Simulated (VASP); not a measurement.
**TiP: equation of state with PBE**

Crystal: TiP.

```xyz
4
Lattice="4.2339 0.0000 0.0000 -2.1170 3.6667 0.0000 0.0000 0.0000 4.8709" Properties=species:S:1:pos:R:3 pbc="T T T"
Ti    0.0000    2.4444    1.2177
Ti    2.1170    1.2222    3.6532
P     2.1170    1.2222    1.2177
P     0.0000    2.4444    3.6532
```

The cell comes from a database or a generator and needn't be the stable form of this composition.

```
Program             : VASP 6.6.1
Task                : equation of state
Functional          : PBE
Potentials or basis : VASP PAW PBE potentials, release 64 (Ti_sv, P)
Cutoff              : 520 eV
k mesh              : 7 × 7 × 6
Occupations         : fermi-dirac, width 0.05 eV
Spin                : no spin polarisation
```

| Item | Value |
| --- | --- |
| Equilibrium volume | 18.92 Å³/atom |
| Bulk modulus at fixed shape and positions | 105 GPa |
| Pressure derivative of the bulk modulus | 4.0 |

Energy against volume, from the lowest point:
```
volume (Å³/atom)  energy (meV/atom)
          17.770              25.32
          18.148              11.01
          18.526               2.76
          18.905               0.00
          19.283               2.20
          19.661               8.90
          20.039              19.68
```

All runs of the series together: 3.2 min on 1 thread of AMD EPYC 9R45 96-Core Processor (Zen 5), with other jobs on the host.

Caveat: the cell was scaled at fixed shape and fractional positions, which overstates the stiffness of a crystal with free parameters, most of all of layers and chains.
